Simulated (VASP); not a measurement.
# NiS (R3m) in VASP: further runs

One crystal, NiS, is run at these levels: PBEsol; tasks: single point.

All numbers are computed with VASP 6.6.1; they aren't measurements. Logs are shortened: lines on timing, memory, paths and dates and some standing lists are left out, and cuts for length are marked.

### 1 The crystal as given

It takes space group R3m (No. 160, trigonal). Conventional cell: a = 9.607 Å, b = 9.607 Å, c = 3.143 Å, α = 90.00°, β = 90.00°, γ = 120.00°. Around Ni (site symmetry m) lie 5 S at 2.26 to 2.37 Å and 2 Ni at 2.53 Å. Around S (site symmetry m) lie 5 Ni at 2.26 to 2.37 Å.

### 2 Single point, PBEsol, collinear spin, typed start

INCAR

```
SYSTEM = NiS
ALGO     = Normal         ! electronic algorithm
EDIFF    = 1E-7           ! SCF threshold, eV
ENCUT    = 520            ! plane-wave cutoff, eV
GGA      = PS             ! functional
ISIF     = 2              ! what is computed and relaxed
ISMEAR   = 0              ! smearing method
ISPIN    = 2              ! spin polarisation
LASPH    = .TRUE.         ! aspherical terms in the spheres
LCHARG   = .FALSE.        ! write CHGCAR
LMAXMIX  = 4              ! l up to which the mixer works
LORBIT   = 11             ! projections on sites
LREAL    = .FALSE.        ! projectors in reciprocal space
LWAVE    = .FALSE.        ! write WAVECAR
MAGMOM   = 2 2 2 0 0 0    ! initial moments
NBANDS   = 37             ! bands
NELM     = 150            ! most SCF steps
PREC     = Accurate       ! precision mode
SIGMA    = 0.05           ! smearing width, eV
```

KPOINTS

```
k-points
0
G
  6 6 6
  0 0 0
```

POSCAR

```
NiS
1.0
    4.8035497400      2.7733307400      1.0478000700
   -4.8035497400      2.7733307400      1.0478000700
    0.0000000000     -5.5466614800      1.0478000700
Ni S
3 3
Direct
    0.3877100000      0.6509600000      0.3877100000
    0.3877100000      0.3877100000      0.6509600000
    0.6509600000      0.3877100000      0.3877100000
    0.1122400000      0.7755200000      0.1122400000
    0.1122400000      0.1122400000      0.7755200000
    0.7755200000      0.1122400000      0.1122400000
```

Potentials or basis: VASP PAW PBE potentials, release 64 (Ni, S).

On the command line:

```console
> cat potpaw_PBE.64/Ni/POTCAR potpaw_PBE.64/S/POTCAR > POTCAR
> mpirun -np 1 vasp_std > vasp.out
```

OUTCAR:

```text
SYSTEM = NiS
   EDIFF = 1E-7
   ENCUT = 520
   GGA = PS
   ISIF = 2
   ISMEAR = 0
   ISPIN = 2
   LASPH = .TRUE.
   LORBIT = 11
   LREAL = .FALSE.
   NELM = 150
   PREC = Accurate

 ion  position               nearest neighbor table
   1  0.388  0.651  0.388-   4 2.26   5 2.26   6 2.26   5 2.37   6 2.37   3 2.53   2 2.53
   2  0.388  0.388  0.651-   5 2.26   4 2.26   6 2.26   6 2.37   4 2.37   3 2.53   1 2.53
   3  0.651  0.388  0.388-   6 2.26   5 2.26   4 2.26   5 2.37   4 2.37   1 2.53   2 2.53
   4  0.112  0.776  0.112-   1 2.26   2 2.26   3 2.26   2 2.37   3 2.37
   5  0.112  0.112  0.776-   2 2.26   1 2.26   3 2.26   3 2.37   1 2.37
   6  0.776  0.112  0.112-   3 2.26   2 2.26   1 2.26   2 2.37   1 2.37

  LATTYP: Found a trigonal (rhomboedric) cell.
 ALAT       =     5.6447620397
 COS(alpha) =    -0.4483159143

  Lattice vectors:

 A1 = (   4.8035497400,   2.7733307400,   1.0478000700)
 A2 = (  -4.8035497400,   2.7733307400,   1.0478000700)
 A3 = (   0.0000000000,  -5.5466614800,   1.0478000700)

Analysis of symmetry for initial positions (statically):
=====================================================================
 Subroutine PRICEL returns:
 Original cell was already a primitive cell.

 Routine SETGRP: Setting up the symmetry group for a
 trigonal (rhombohedral) supercell.

 Subroutine GETGRP returns: Found  6 space group operations
 (whereof  6 operations were pure point group operations)
 out of a pool of 12 trial point group operations.

The static configuration has the point symmetry C_3v.

Analysis of symmetry for dynamics (positions and initial velocities):
=====================================================================
 Subroutine PRICEL returns:
 Original cell was already a primitive cell.

 Routine SETGRP: Setting up the symmetry group for a
 trigonal (rhombohedral) supercell.

 Subroutine GETGRP returns: Found  6 space group operations
 (whereof  6 operations were pure point group operations)
 out of a pool of 12 trial point group operations.

The dynamic configuration has the point symmetry C_3v.

Analysis of structural, dynamic, and magnetic symmetry:
=====================================================================
 Subroutine PRICEL returns:
 Original cell was already a primitive cell.

 Routine SETGRP: Setting up the symmetry group for a
 trigonal (rhombohedral) supercell.

 Subroutine GETGRP returns: Found  6 space group operations
 (whereof  6 operations were pure point group operations)
 out of a pool of 12 trial point group operations.

The overall configuration has the point symmetry C_3v.

 Subroutine INISYM returns: Found  6 space group operations
 (whereof  6 operations are pure point group operations),
 and found     1 'primitive' translations

----------------------------------------------------------------------------------------

                                     Primitive cell

  volume of cell :      83.7517

  direct lattice vectors                    reciprocal lattice vectors
     4.803549740  2.773330740  1.047800070     0.104089689  0.060096210  0.318126848
    -4.803549740  2.773330740  1.047800070    -0.104089689  0.060096210  0.318126848
     0.000000000 -5.546661480  1.047800070     0.000000000 -0.120192420  0.318126848

  length of vectors
     5.644762040  5.644762040  5.644762046     0.340074858  0.340074858  0.340074858

  position of ions in fractional coordinates (direct lattice)
     0.387710000  0.650960000  0.387710000
     0.387710000  0.387710000  0.650960000
     0.650960000  0.387710000  0.387710000
     0.112240000  0.775520000  0.112240000
     0.112240000  0.112240000  0.775520000
     0.775520000  0.112240000  0.112240000

  ion indices of the primitive-cell ions
   primitive index   ion index
                 1           1
                 2           2
                 3           3
                 4           4
                 5           5
                 6           6

----------------------------------------------------------------------------------------

 KPOINTS: k-points

Automatic generation of k-mesh.
 Grid dimensions read from file:
 generate k-points for:    6    6    6

[... 46 lines left out ...]
   number of dos      NEDOS =    301   number of ions     NIONS =      6
   total plane-waves  NPLWV =  74088
   dimension x,y,z NGX =    42 NGY =   42 NGZ =   42
   dimension x,y,z NGXF=    84 NGYF=   84 NGZF=   84
   ions per type =               3   3
   NGX,Y,Z   is equivalent  to a cutoff of  12.37, 12.37, 12.37 a.u.
   NGXF,Y,Z  is equivalent  to a cutoff of  24.74, 24.74, 24.74 a.u.
 SYSTEM =  NiS
   PREC   = accura    normal or accurate (medium, high low for compatibility)
   ISTART =      0    job   : 0-new  1-cont  2-samecut
   ICHARG =      2    charge: 1-file 2-atom 10-const
   ISPIN  =      2    spin polarized calculation?
   LNONCOLLINEAR =      F non collinear calculations
   LSORBIT =      F    spin-orbit coupling
   LASPH  =      T    aspherical Exc in radial PAW
   ENCUT  =  520.0 eV  38.22 Ry    6.18 a.u.  10.50 10.50 10.50*2*pi/ulx,y,z
   NELM   =    150;   NELMIN=  2; NELMDL= -5     # of ELM steps
   EDIFF  = 0.1E-06   stopping-criterion for ELM
   LREAL  =      F    real-space projection
   EDIFFG = 0.1E-05   stopping-criterion for IOM
   NSW    =      0    number of steps for IOM
   IBRION =     -1    ionic relax: 0-MD 1-quasi-New 2-CG
   NFREE  =      0    steps in history (QN), initial steepest desc. (CG)
   ISIF   =      2    stress and relaxation
   ISYM   =      2    0-nonsym 1-usesym 2-fastsym
   POTIM  = 0.5000    time-step for ionic-motion
   TEBEG  =    0.0;   TEEND  =   0.0 temperature during run
   PSTRESS=    0.0 pullay stress
   NELECT =      48.0000    total number of electrons
   NUPDOWN=      -1.0000    fix difference up-down
   EMIN   =  10.00;   EMAX   =-10.00  energy-range for DOS
   EFERMI =   0.00;   METHOD = LEGACY
   ISMEAR =     0;   SIGMA  =   0.05  broadening in eV -4-tet -1-fermi 0-gaus
   EFERMI_NEDOS =   21; number of points for ismear=-14 and -15
   IALGO  =     38    algorithm
   IMIX   =      4    mixing-type and parameters
     AMIX     =   0.40;   BMIX     =  1.00
     AMIX_MAG =   1.60;   BMIX_MAG =  1.00
  volume/ion in A,a.u.               =      13.96        94.20
  Fermi-wavevector in a.u.,A,eV,Ry     =   1.359849  2.569742 25.159749  1.849189
  Thomas-Fermi vector in A             =   2.486562
   LORBIT       =     11    0 simple, 1 ext, 2 COOP (PROOUT), +10 PAW based schemes
   GGA     = PS    functional components
   LHFCALC =     F    Hartree Fock is set to
   AEXX    =    0.0000 exact exchange contribution
   IVDW    =     0    specifies the selected vdW correction
   LEPSILON=     F    determine dielectric tensor
   LRPA    =     F    only Hartree local field effects (RPA)
 spin polarized calculation
 Gauss-broadening in eV      SIGMA  =   0.05
  energy-cutoff  :      520.00
  volume of cell :       83.75
 maximum number of plane-waves:      2281
 NGX is ok and might be reduce to    42
   NGX = 21   NGY = 21   NGZ = 21

 number of electron      48.0000020 magnetization       0.0011671

 number of electron      48.0000020 magnetization      -0.0001325

 Free energy of the ion-electron system (eV)
  ---------------------------------------------------
  ext. energy  EPLUGINS =         0.00000000
  ---------------------------------------------------
  free energy    TOTEN  =       -34.23338097 eV

  energy without entropy =      -34.22933302  energy(sigma->0) =      -34.23135699

 E-fermi :   7.9336     XC(G=0): -11.7054

 val. band max:        7.9217040506   @ k =   0.5000   0.5000   0.0000
 cond. band min:       7.9461824341   @ k =   0.3333   0.3333  -0.0000
 fundamental gap:      0.0244783834
 Fermi energy:         7.9335934034

 spin component 1

 k-point     1 :       0.0000    0.0000    0.0000
  band No.  band energies     occupation
      1      -7.6826      1.00000
      2      -5.6239      1.00000
      3      -5.6239      1.00000
      4       1.4794      1.00000
      5       1.4794      1.00000
      6       1.4807      1.00000
[... 925 lines left out ...]
     35      17.0025      0.00000
     36      17.7144      0.00000

 [... further k-points ...]

 spin component 2

 k-point     1 :       0.0000    0.0000    0.0000
  band No.  band energies     occupation
      1      -7.6826      1.00000
      2      -5.6239      1.00000
      3      -5.6239      1.00000
      4       1.4794      1.00000
      5       1.4794      1.00000
      6       1.4807      1.00000
[... 925 lines left out ...]
     35      17.0025      0.00000
     36      17.7144      0.00000

 [... further k-points ...]

 [bands above 36 left out]

------------------------ aborting loop because EDIFF is reached ----------------------------------------

  FORCE on cell =-STRESS in cart. coord.  units (eV):
  Direction    XX          YY          ZZ          XY          YZ          ZX
  --------------------------------------------------------------------------------------
  -------------------------------------------------------------------------------------
  Total       -3.8737305     -3.8737305     -3.5944025      0.0000000      0.0000000      0.0000000
  in kB      -74.1048024    -74.1048027    -68.7612332      0.0000000      0.0000000      0.0000000
  external PRESSURE =     -72.3236128 kB  Pullay stress =       0.0000000 kB

 VOLUME and BASIS-vectors are now :
 -----------------------------------------------------------------------------
  energy-cutoff  :      520.00
  volume of cell :       83.75
      direct lattice vectors                 reciprocal lattice vectors
     4.803549740  2.773330740  1.047800070     0.104089689  0.060096210  0.318126848
    -4.803549740  2.773330740  1.047800070    -0.104089689  0.060096210  0.318126848
     0.000000000 -5.546661480  1.047800070     0.000000000 -0.120192420  0.318126848

 POSITION                                       TOTAL-FORCE (eV/Angst)
 -----------------------------------------------------------------------------------
     -1.26453      0.73008      1.49456         0.033988     -0.019623     -0.042765
      0.00000     -1.46016      1.49456         0.000000      0.039246     -0.042765
      1.26453      0.73008      1.49456        -0.033988     -0.019623     -0.042765
     -3.18610      1.83949      1.04780        -0.116096      0.067028      0.042765
      0.00000     -3.67899      1.04780         0.000000     -0.134056      0.042765
      3.18610      1.83949      1.04780         0.116096      0.067028      0.042765
 -----------------------------------------------------------------------------------
    total drift:                                0.000000     -0.000000     -0.000180

  FREE ENERGIE OF THE ION-ELECTRON SYSTEM (eV)
  ---------------------------------------------------
  free  energy   TOTEN  =       -34.2333809673 eV

  energy  without entropy=      -34.2293330225  energy(sigma->0) =      -34.23135699

 total charge

# of ion       s       p       d       tot
------------------------------------------
    1        0.426   0.536   8.400   9.362
    2        0.426   0.536   8.400   9.362
    3        0.426   0.536   8.400   9.362
    4        1.339   2.274   0.000   3.613
    5        1.339   2.274   0.000   3.613
    6        1.339   2.274   0.000   3.613
--------------------------------------------------
tot          5.295   8.431  25.199  38.926

 magnetization (x)

# of ion       s       p       d       tot
------------------------------------------
    1        0.000   0.000  -0.000  -0.000
    2        0.000   0.000  -0.000  -0.000
    3        0.000   0.000  -0.000  -0.000
    4       -0.000  -0.000   0.000  -0.000
    5       -0.000  -0.000   0.000  -0.000
    6       -0.000  -0.000   0.000  -0.000
--------------------------------------------------
tot         -0.000  -0.000  -0.000  -0.000
```

Run time: 3.4 min. Hardware: 1 thread of Intel Xeon 6975P-C (Granite Rapids), shared host; peak memory 0.39 GiB.

Results:

```yaml
Free_energy: -34.2334 eV
Pressure: -7.2 GPa
Largest_force: 0.141 eV/Å
Band_gap_on_the_k_mesh: none (metal or under the smearing width)
Net_moment: 0.00 μB per cell
Valence_electrons_inside_the_program's_atomic_spheres: Ni 9.36; S 3.61
```

Forces on the atoms (eV/Å):
```
Ni   0.034 -0.020 -0.043
Ni   0.000  0.039 -0.043
Ni  -0.034 -0.020 -0.043
S   -0.116  0.067  0.043
S    0.000 -0.134  0.043
S    0.116  0.067  0.043
```

Levels at points of the mesh, in eV from the Fermi level:
Spin up:
| k point | band 20 | band 21 | band 22 | band 23 | band 24 | band 25 | band 26 | band 27 | band 28 | band 29 |
| --- | --- | --- | --- | --- | --- | --- | --- | --- | --- | --- |
| (0.00, 0.00, 0.00) | -1.52 | -1.52 | -0.92 | -0.17 | 0.74 | 0.74 | 0.92 | 0.92 | 3.89 | 6.55 |
| (0.50, 0.00, 0.00) | -1.55 | -1.45 | -1.35 | -1.12 | -0.99 | 0.46 | 0.61 | 0.96 | 3.01 | 3.82 |
| (0.50, 0.50, 0.00) | -1.59 | -1.49 | -1.16 | -0.89 | -0.01 | 0.69 | 1.03 | 1.40 | 4.07 | 5.65 |
| (0.50, 0.50, 0.50) | -1.48 | -1.48 | -1.35 | -0.71 | -0.71 | 0.33 | 0.33 | 1.45 | 3.54 | 4.95 |
Spin down:
| k point | band 20 | band 21 | band 22 | band 23 | band 24 | band 25 | band 26 | band 27 | band 28 | band 29 |
| --- | --- | --- | --- | --- | --- | --- | --- | --- | --- | --- |
| (0.00, 0.00, 0.00) | -1.52 | -1.52 | -0.92 | -0.17 | 0.74 | 0.74 | 0.92 | 0.92 | 3.89 | 6.55 |
| (0.50, 0.00, 0.00) | -1.55 | -1.45 | -1.35 | -1.12 | -0.99 | 0.46 | 0.61 | 0.96 | 3.01 | 3.82 |
| (0.50, 0.50, 0.00) | -1.59 | -1.49 | -1.16 | -0.89 | -0.01 | 0.69 | 1.03 | 1.40 | 4.07 | 5.65 |
| (0.50, 0.50, 0.50) | -1.48 | -1.48 | -1.35 | -0.71 | -0.71 | 0.33 | 0.33 | 1.45 | 3.54 | 4.95 |

Caveat: the starting moments collapsed, and a magnetic state may lie lower; the PAW data sets were made with another functional, which shifts forces and pressure a little.

### 3 Single point, PBEsol, collinear spin, zero start

INCAR

```
PREC     = Accurate       # precision mode
ENCUT    = 520            # plane-wave cutoff, eV
EDIFF    = 1E-6           # SCF threshold, eV
ISMEAR   = 0              # smearing method
SIGMA    = 0.05           # smearing width, eV
LREAL    = F              # projectors in reciprocal space
LASPH    = T              # aspherical terms in the spheres
NELM     = 150            # most SCF steps
ALGO     = Fast           # electronic algorithm
ISIF     = 2              # what is computed and relaxed
LWAVE    = F              # write WAVECAR
LCHARG   = F              # write CHGCAR
ISPIN    = 2              # spin polarisation
MAGMOM   = 0 0 0 0 0 0    # initial moments
LORBIT   = 11             # projections on sites
LMAXMIX  = 4              # l up to which the mixer works
GGA      = PS             # functional
NBANDS   = 37             # bands
```

KPOINTS

```
regular mesh
0
Gamma
  6 6 6
```

POSCAR is that of step 2.

Potentials or basis: VASP PAW PBE potentials, release 64 (Ni, S).

On the command line:

```console
> cat potpaw_PBE.64/Ni/POTCAR potpaw_PBE.64/S/POTCAR > POTCAR
> mpirun -np 1 vasp_std > vasp.out
```

OUTCAR:

```text
PREC = Accurate
   ENCUT = 520
   EDIFF = 1E-6
   ISMEAR = 0
   LREAL = F
   LASPH = T
   NELM = 150
   ISIF = 2
   ISPIN = 2
   LORBIT = 11
   GGA = PS

 ion  position               nearest neighbor table
   1  0.388  0.651  0.388-   4 2.26   5 2.26   6 2.26   5 2.37   6 2.37   3 2.53   2 2.53
   2  0.388  0.388  0.651-   5 2.26   4 2.26   6 2.26   6 2.37   4 2.37   3 2.53   1 2.53
   3  0.651  0.388  0.388-   6 2.26   5 2.26   4 2.26   5 2.37   4 2.37   1 2.53   2 2.53
   4  0.112  0.776  0.112-   1 2.26   2 2.26   3 2.26   2 2.37   3 2.37
   5  0.112  0.112  0.776-   2 2.26   1 2.26   3 2.26   3 2.37   1 2.37
   6  0.776  0.112  0.112-   3 2.26   2 2.26   1 2.26   2 2.37   1 2.37

  LATTYP: Found a trigonal (rhomboedric) cell.
 ALAT       =     5.6447620397
[... 2119 lines left out ...]
     -1.26453      0.73008      1.49456         0.034064     -0.019667     -0.042975
      0.00000     -1.46016      1.49456         0.000000      0.039333     -0.042975
      1.26453      0.73008      1.49456        -0.034064     -0.019667     -0.042975
     -3.18610      1.83949      1.04780        -0.116033      0.066992      0.042975
      0.00000     -3.67899      1.04780         0.000000     -0.133984      0.042975
      3.18610      1.83949      1.04780         0.116033      0.066992      0.042975
 -----------------------------------------------------------------------------------
    total drift:                                0.000000     -0.000000      0.000323

  FREE ENERGIE OF THE ION-ELECTRON SYSTEM (eV)
  ---------------------------------------------------
  free  energy   TOTEN  =       -34.2333807910 eV

  energy  without entropy=      -34.2293328186  energy(sigma->0) =      -34.23135680

 total charge

# of ion       s       p       d       tot
------------------------------------------
    1        0.426   0.536   8.400   9.362
    2        0.426   0.536   8.400   9.362
    3        0.426   0.536   8.400   9.362
    4        1.339   2.274   0.000   3.613
    5        1.339   2.274   0.000   3.613
    6        1.339   2.274   0.000   3.613
--------------------------------------------------
tot          5.296   8.431  25.199  38.926

 magnetization (x)

# of ion       s       p       d       tot
------------------------------------------
    1       -0.000   0.000   0.000   0.000
    2       -0.000   0.000   0.000   0.000
    3       -0.000   0.000   0.000   0.000
    4        0.000  -0.000   0.000  -0.000
    5        0.000  -0.000   0.000  -0.000
    6        0.000  -0.000   0.000  -0.000
--------------------------------------------------
tot          0.000  -0.000   0.000   0.000
```

stdout:

```text
POSCAR found type information on POSCAR NiS
 POSCAR found :  2 types and       6 ions
 scaLAPACK will be used
 -----------------------------------------------------------------------------
|                                                                             |
|                                                                             |
|     You enforced a specific xc type in the INCAR file but a different       |
|     I HOPE YOU KNOW WHAT YOU ARE DOING!                                     |
|                                                                             |
 -----------------------------------------------------------------------------

 LDA part: xc-table for (Slater+PW92), standard interpolation
 POSCAR, INCAR and KPOINTS ok, starting setup
 FFT: planning ... GRIDC
 FFT: planning ... GRID_SOFT
 FFT: planning ... GRID
 WAVECAR not read
 entering main loop
```

It took 3 min on 1 thread of Intel Xeon 6975P-C (Granite Rapids), shared host; peak memory 0.38 GiB.

Results:

- Free energy: -34.2334 eV
- Pressure: -7.2 GPa
- Largest force: 0.141 eV/Å
- Band gap on the k mesh: none (metal or under the smearing width)
- Net moment: 0.00 μB per cell
- Valence electrons inside the program's atomic spheres: Ni 9.36; S 3.61

Forces on the atoms (eV/Å):
```
Ni   0.034 -0.020 -0.043
Ni   0.000  0.039 -0.043
Ni  -0.034 -0.020 -0.043
S   -0.116  0.067  0.043
S    0.000 -0.134  0.043
S    0.116  0.067  0.043
```

Stress tensor (GPa, compression positive):
```
-7.39  0.00  0.00
 0.00 -7.39  0.00
 0.00  0.00 -6.85
```

Caveat: the PAW data sets were made with another functional, which shifts forces and pressure a little. With open d or f shells a metallic result of PBEsol can be an artefact of self-interaction; +U or a hybrid may open a gap.
